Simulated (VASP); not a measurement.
# KRb3 in VASP: a series of runs

KRb3 is run at these levels: PBEsol; tasks: single point.

Everything below comes from runs of VASP 6.6.1. Logs are shortened: lines on timing, memory, paths and dates and some standing lists are left out, and cuts for length are marked.

**1. The cell of the first run**

The cell holds a slab with vacuum, 4 atoms: a = 4.972 Å, b = 4.972 Å, c = 26.032 Å, α = 90.00°, β = 90.00°, γ = 90.00°.

**2. Single point, PBEsol**

Input file INCAR:

```
SYSTEM = KRb3
PREC     = Accurate       ! precision mode
ENCUT    = 520            ! plane-wave cutoff, eV
EDIFF    = 1E-6           ! SCF threshold, eV
ISMEAR   = 0              ! smearing method
SIGMA    = 0.1            ! smearing width, eV
LREAL    = .FALSE.        ! projectors in reciprocal space
LASPH    = .TRUE.         ! aspherical terms in the spheres
NELM     = 60             ! most SCF steps
ALGO     = Fast           ! electronic algorithm
ISIF     = 2              ! what is computed and relaxed
LWAVE    = .FALSE.        ! write WAVECAR
LCHARG   = .FALSE.        ! write CHGCAR
LDIPOL   = .TRUE.       
IDIPOL   = 3            
DIPOL    = 0.5 0.5 0.538
GGA      = PS             ! functional
NBANDS   = 26             ! bands
```

Input file KPOINTS:

```
Automatic mesh
0
G
  6 6 1
  0 0 0
```

Input file POSCAR:

```
KRb3
1.0
    4.9721469186      0.0000000000      0.0000000000
    0.0000000000      4.9721469186      0.0000000000
    0.0000000000      0.0000000000     26.0316776064
Rb K
3 1
Direct
    0.5000000000      0.5000000000      0.3265252485
    0.0000000000      0.0000000000      0.4615852649
    0.5000000000      0.5000000000      0.5966452812
    0.5000000000      0.5000000000      0.7663191319
```

Potentials or basis: VASP PAW PBE potentials, release 64 (Rb_sv, K_sv).

The run is started by

```bash
$ cat potpaw_PBE.64/Rb_sv/POTCAR potpaw_PBE.64/K_sv/POTCAR > POTCAR
$ mpirun -np 1 vasp_std > vasp.out
```

OUTCAR:

```text
SYSTEM = KRb3
   PREC = Accurate
   ENCUT = 520
   EDIFF = 1E-6
   ISMEAR = 0
   LREAL = .FALSE.
   LASPH = .TRUE.
   NELM = 60
   ISIF = 2
   GGA = PS

 ion  position               nearest neighbor table
   1  0.500  0.500  0.327-   2 4.97   2 4.97   2 4.97   2 4.97
   2  0.000  0.000  0.462-   3 4.97   3 4.97   3 4.97   3 4.97   1 4.97   1 4.97   1 4.97   1 4.97

   3  0.500  0.500  0.597-   4 4.42   2 4.97   2 4.97   2 4.97   2 4.97
   4  0.500  0.500  0.766-   3 4.42

  LATTYP: Found a simple tetragonal cell.
 ALAT       =     4.9721469186
 C/A-ratio  =     5.2355004855

  Lattice vectors:

 A1 = (   4.9721469186,   0.0000000000,   0.0000000000)
 A2 = (   0.0000000000,   4.9721469186,   0.0000000000)
 A3 = (   0.0000000000,   0.0000000000,  26.0316776064)

Analysis of symmetry for initial positions (statically):
=====================================================================
 Subroutine PRICEL returns:
 Original cell was already a primitive cell.

 Routine SETGRP: Setting up the symmetry group for a
 simple tetragonal supercell.

 Subroutine GETGRP returns: Found  8 space group operations
 (whereof  8 operations were pure point group operations)
 out of a pool of 16 trial point group operations.

The static configuration has the point symmetry C_4v.

Analysis of symmetry for dynamics (positions and initial velocities):
=====================================================================
 Subroutine PRICEL returns:
 Original cell was already a primitive cell.

 Routine SETGRP: Setting up the symmetry group for a
 simple tetragonal supercell.

 Subroutine GETGRP returns: Found  8 space group operations
 (whereof  8 operations were pure point group operations)
 out of a pool of 16 trial point group operations.

The dynamic configuration has the point symmetry C_4v.

 Subroutine INISYM returns: Found  8 space group operations
 (whereof  8 operations are pure point group operations),
 and found     1 'primitive' translations

----------------------------------------------------------------------------------------

                                     Primitive cell

  volume of cell :     643.5615

  direct lattice vectors                    reciprocal lattice vectors
     4.972146919  0.000000000  0.000000000     0.201120364  0.000000000  0.000000000
     0.000000000  4.972146919  0.000000000     0.000000000  0.201120364  0.000000000
     0.000000000  0.000000000 26.031677606     0.000000000  0.000000000  0.038414735

  length of vectors
     4.972146919  4.972146919 26.031677606     0.201120364  0.201120364  0.038414735

  position of ions in fractional coordinates (direct lattice)
     0.500000000  0.500000000  0.326525248
     0.000000000  0.000000000  0.461585265
     0.500000000  0.500000000  0.596645281
     0.500000000  0.500000000  0.766319132

  ion indices of the primitive-cell ions
   primitive index   ion index
                 1           1
                 2           2
                 3           3
                 4           4

----------------------------------------------------------------------------------------

 KPOINTS: Automatic mesh

Automatic generation of k-mesh.
 Grid dimensions read from file:
 generate k-points for:    6    6    1

 Generating k-lattice:

  Cartesian coordinates                     Fractional coordinates (reciprocal lattice)
     0.033520061  0.000000000  0.000000000     0.166666667  0.000000000  0.000000000
     0.000000000  0.033520061  0.000000000     0.000000000  0.166666667  0.000000000
     0.000000000  0.000000000  0.038414735     0.000000000  0.000000000  1.000000000

  Length of vectors
     0.033520061  0.033520061  0.038414735

  Shift w.r.t. Gamma in fractional coordinates (k-lattice)
     0.000000000  0.000000000  0.000000000

 Subroutine IBZKPT returns following result:
 ===========================================

 Found     10 irreducible k-points:

 Following reciprocal coordinates:
            Coordinates               Weight
  0.000000  0.000000  0.000000      1.000000
  0.166667  0.000000  0.000000      4.000000
  0.333333  0.000000  0.000000      4.000000
  0.500000  0.000000  0.000000      2.000000
  0.166667  0.166667  0.000000      4.000000
  0.333333  0.166667  0.000000      8.000000
  0.500000  0.166667  0.000000      4.000000
  0.333333  0.333333  0.000000      4.000000
  0.500000  0.333333  0.000000      4.000000
  0.500000  0.500000  0.000000      1.000000
   k-points           NKPTS =     10   k-points in BZ     NKDIM =     10   number of bands    NBANDS=     26
   number of dos      NEDOS =    301   number of ions     NIONS =      4
   total plane-waves  NPLWV = 313600
   dimension x,y,z NGX =    40 NGY =   40 NGZ =  196
   dimension x,y,z NGXF=    80 NGYF=   80 NGZF=  392
   ions per type =               3   1
   NGX,Y,Z   is equivalent  to a cutoff of  13.37, 13.37, 12.52 a.u.
   NGXF,Y,Z  is equivalent  to a cutoff of  26.75, 26.75, 25.03 a.u.
 SYSTEM =  KRb3
   PREC   = accura    normal or accurate (medium, high low for compatibility)
   ISTART =      0    job   : 0-new  1-cont  2-samecut
   ICHARG =      2    charge: 1-file 2-atom 10-const
   ISPIN  =      1    spin polarized calculation?
   LNONCOLLINEAR =      F non collinear calculations
   LSORBIT =      F    spin-orbit coupling
   LASPH  =      T    aspherical Exc in radial PAW
   ENCUT  =  520.0 eV  38.22 Ry    6.18 a.u.   9.24  9.24 48.40*2*pi/ulx,y,z
   NELM   =     60;   NELMIN=  2; NELMDL= -5     # of ELM steps
   EDIFF  = 0.1E-05   stopping-criterion for ELM
   LREAL  =      F    real-space projection
   EDIFFG = 0.1E-04   stopping-criterion for IOM
   NSW    =      0    number of steps for IOM
   IBRION =     -1    ionic relax: 0-MD 1-quasi-New 2-CG
   NFREE  =      0    steps in history (QN), initial steepest desc. (CG)
   ISIF   =      2    stress and relaxation
   ISYM   =      2    0-nonsym 1-usesym 2-fastsym
   POTIM  = 0.5000    time-step for ionic-motion
   TEBEG  =    0.0;   TEEND  =   0.0 temperature during run
   PSTRESS=    0.0 pullay stress
   NELECT =      36.0000    total number of electrons
   NUPDOWN=      -1.0000    fix difference up-down
   EMIN   =  10.00;   EMAX   =-10.00  energy-range for DOS
   EFERMI =   0.00;   METHOD = LEGACY
   ISMEAR =     0;   SIGMA  =   0.10  broadening in eV -4-tet -1-fermi 0-gaus
   EFERMI_NEDOS =   21; number of points for ismear=-14 and -15
   IALGO  =     68    algorithm
   IMIX   =      4    mixing-type and parameters
     AMIX     =   0.40;   BMIX     =  1.00
     AMIX_MAG =   1.60;   BMIX_MAG =  1.00
  volume/ion in A,a.u.               =     160.89      1085.74
  Fermi-wavevector in a.u.,A,eV,Ry     =   0.626103  1.183163  5.333548  0.392005
  Thomas-Fermi vector in A             =   1.687239
   LORBIT       =      0    0 simple, 1 ext, 2 COOP (PROOUT), +10 PAW based schemes
   GGA     = PS    functional components
   LHFCALC =     F    Hartree Fock is set to
   AEXX    =    0.0000 exact exchange contribution
   IVDW    =     0    specifies the selected vdW correction
   LEPSILON=     F    determine dielectric tensor
   LRPA    =     F    only Hartree local field effects (RPA)
 non-spin polarized calculation
 RMM-DIIS sequential band-by-band and
 Gauss-broadening in eV      SIGMA  =   0.10
  energy-cutoff  :      520.00
  volume of cell :      643.56
 maximum number of plane-waves:     17360
 NGX is ok and might be reduce to    40
   NGX = 19   NGY = 19   NGZ = 97

 dipolmoment           0.000000      0.000000     -0.005643 electrons x Angstroem

 number of electron      35.9999999 magnetization

 dipolmoment           0.000000      0.000000      0.022846 electrons x Angstroem

 Free energy of the ion-electron system (eV)
  ---------------------------------------------------
  ext. energy  EPLUGINS =         0.00000000
  ---------------------------------------------------
  free energy    TOTEN  =        -3.67371882 eV

  energy without entropy =       -3.63910828  energy(sigma->0) =       -3.65641355

 E-fermi :  -0.9989     XC(G=0):  -3.5945

 val. band max:       -1.0123633466   @ k =   0.5000   0.1667   0.0000
 cond. band min:      -0.9805980420   @ k =   0.5000   0.1667   0.0000
 fundamental gap:      0.0317653047
 Fermi energy:        -0.9989012829

 k-point     1 :       0.0000    0.0000    0.0000
  band No.  band energies     occupation
      1     -33.5374      2.00000
      2     -30.1052      2.00000
      3     -29.9611      2.00000
      4     -29.7905      2.00000
      5     -17.0927      2.00000
      6     -17.0479      2.00000
[... 18 lines left out ...]
     25       1.3998      0.00000
     26       1.5482      0.00000

 k-point     2 :       0.1667    0.0000    0.0000
  band No.  band energies     occupation
      1     -33.5372      2.00000
      2     -30.1048      2.00000
      3     -29.9607      2.00000
      4     -29.7901      2.00000
      5     -17.0923      2.00000
      6     -17.0524      2.00000
[... 18 lines left out ...]
     25       1.1296      0.00000
     26       1.5304      0.00000

 k-point     3 :       0.3333    0.0000    0.0000
  band No.  band energies     occupation
      1     -33.5370      2.00000
      2     -30.1040      2.00000
      3     -29.9599      2.00000
      4     -29.7893      2.00000
      5     -17.0915      2.00000
      6     -17.0615      2.00000
[... 18 lines left out ...]
     25       0.8687      0.00000
     26       1.3075      0.00000

 k-point     4 :       0.5000    0.0000    0.0000
  band No.  band energies     occupation
      1     -33.5368      2.00000
      2     -30.1036      2.00000
      3     -29.9595      2.00000
      4     -29.7889      2.00000
      5     -17.0911      2.00000
      6     -17.0660      2.00000
[... 18 lines left out ...]
     25       0.6289      0.00000
     26       0.9941      0.00000

 k-point     5 :       0.1667    0.1667    0.0000
  band No.  band energies     occupation
      1     -33.5371      2.00000
      2     -30.1044      2.00000
      3     -29.9603      2.00000
      4     -29.7897      2.00000
      5     -17.0919      2.00000
      6     -17.0521      2.00000
[... 18 lines left out ...]
     25       1.1503      0.00000
     26       1.4426      0.00000

 k-point     6 :       0.3333    0.1667    0.0000
  band No.  band energies     occupation
      1     -33.5368      2.00000
      2     -30.1036      2.00000
      3     -29.9595      2.00000
      4     -29.7889      2.00000
      5     -17.0911      2.00000
      6     -17.0611      2.00000
[... 18 lines left out ...]
     25       0.9429      0.00000
     26       1.4086      0.00000

 k-point     7 :       0.5000    0.1667    0.0000
  band No.  band energies     occupation
      1     -33.5367      2.00000
      2     -30.1032      2.00000
      3     -29.9591      2.00000
      4     -29.7885      2.00000
      5     -17.0907      2.00000
      6     -17.0656      2.00000
[... 18 lines left out ...]
     25       0.7185      0.00000
     26       1.0439      0.00000

 k-point     8 :       0.3333    0.3333    0.0000
  band No.  band energies     occupation
      1     -33.5366      2.00000
      2     -30.1028      2.00000
      3     -29.9587      2.00000
      4     -29.7881      2.00000
      5     -17.0903      2.00000
      6     -17.0603      2.00000
[... 18 lines left out ...]
     25       0.7847      0.00000
     26       0.8950      0.00000

 k-point     9 :       0.5000    0.3333    0.0000
  band No.  band energies     occupation
      1     -33.5364      2.00000
      2     -30.1024      2.00000
      3     -29.9583      2.00000
      4     -29.7877      2.00000
      5     -17.0899      2.00000
      6     -17.0647      2.00000
[... 18 lines left out ...]
     25       0.8884      0.00000
     26       1.1133      0.00000

 k-point    10 :       0.5000    0.5000    0.0000
  band No.  band energies     occupation
      1     -33.5363      2.00000
      2     -30.1020      2.00000
      3     -29.9579      2.00000
      4     -29.7873      2.00000
      5     -17.0895      2.00000
      6     -17.0642      2.00000
[... 18 lines left out ...]
     25       0.6690      0.00000
     26       0.7252      0.00000

------------------------ aborting loop because EDIFF is reached ----------------------------------------

 vacuum level on the upper side and lower side of the slab       (xc-potential included)        -0.206        -2.353

  FORCE on cell =-STRESS in cart. coord.  units (eV):
  Direction    XX          YY          ZZ          XY          YZ          ZX
  --------------------------------------------------------------------------------------
  -------------------------------------------------------------------------------------
  Total       -0.6935814     -0.6935814     -0.0680700      0.0000000     -0.0000000      0.0000000
  in kB       -1.7267042     -1.7267042     -0.1694635      0.0000000     -0.0000000      0.0000000
  external PRESSURE =      -1.2076240 kB  Pullay stress =       0.0000000 kB

 VOLUME and BASIS-vectors are now :
 -----------------------------------------------------------------------------
  energy-cutoff  :      520.00
  volume of cell :      643.56
      direct lattice vectors                 reciprocal lattice vectors
     4.972146919  0.000000000  0.000000000     0.201120364  0.000000000  0.000000000
     0.000000000  4.972146919  0.000000000     0.000000000  0.201120364  0.000000000
     0.000000000  0.000000000 26.031677606     0.000000000  0.000000000  0.038414735

 POSITION                                       TOTAL-FORCE (eV/Angst)
 -----------------------------------------------------------------------------------
      2.48607      2.48607      8.50000        -0.000000     -0.000000      0.008485
      0.00000      0.00000     12.01584        -0.000000      0.000000      0.001624
      2.48607      2.48607     15.53168        -0.000000     -0.000000     -0.010533
      2.48607      2.48607     19.94857         0.000000      0.000000      0.000424
 -----------------------------------------------------------------------------------
    total drift:                                0.000000     -0.000000     -0.000704

  FREE ENERGIE OF THE ION-ELECTRON SYSTEM (eV)
  ---------------------------------------------------
  free  energy   TOTEN  =        -3.6737188188 eV

  energy  without entropy=       -3.6391082844  energy(sigma->0) =       -3.65641355

 vacuum level on the upper side and lower side of the slab         1.104        -0.783
```

Run time: 3.8 min. Hardware: 1 thread of Intel Xeon 6975P-C (Granite Rapids), shared host; peak memory 0.72 GiB.

Results:

| Quantity | Value |
| --- | --- |
| Free energy | -3.6737 eV |
| Largest force | 0.011 eV/Å |
| Band gap on the k mesh | zero (band 18 reaches -0.17 eV, above the bottom of band 19 at -1.87 eV) |

Forces in eV/Å, atoms in the order of the input:
```
Rb   0.000  0.000  0.008
Rb   0.000  0.000  0.002
Rb   0.000  0.000 -0.011
K    0.000  0.000  0.000
```

Levels at points of the mesh, in eV from the Fermi level:
```tsv
k point	band 16	band 17	band 18	band 19	band 20	band 21
(0.00, 0.00, 0.00)	-12.86	-1.84	-1.38	-0.87	-0.09	0.79
(0.50, 0.00, 0.00)	-12.86	-0.20	-0.16	0.06	0.34	0.58
(0.50, 0.50, 0.00)	-12.88	0.79	0.83	1.15	1.47	1.47
```

Caveat: the PAW data sets were made with another functional, which shifts forces and pressure a little.

[end of part 1 of 2]
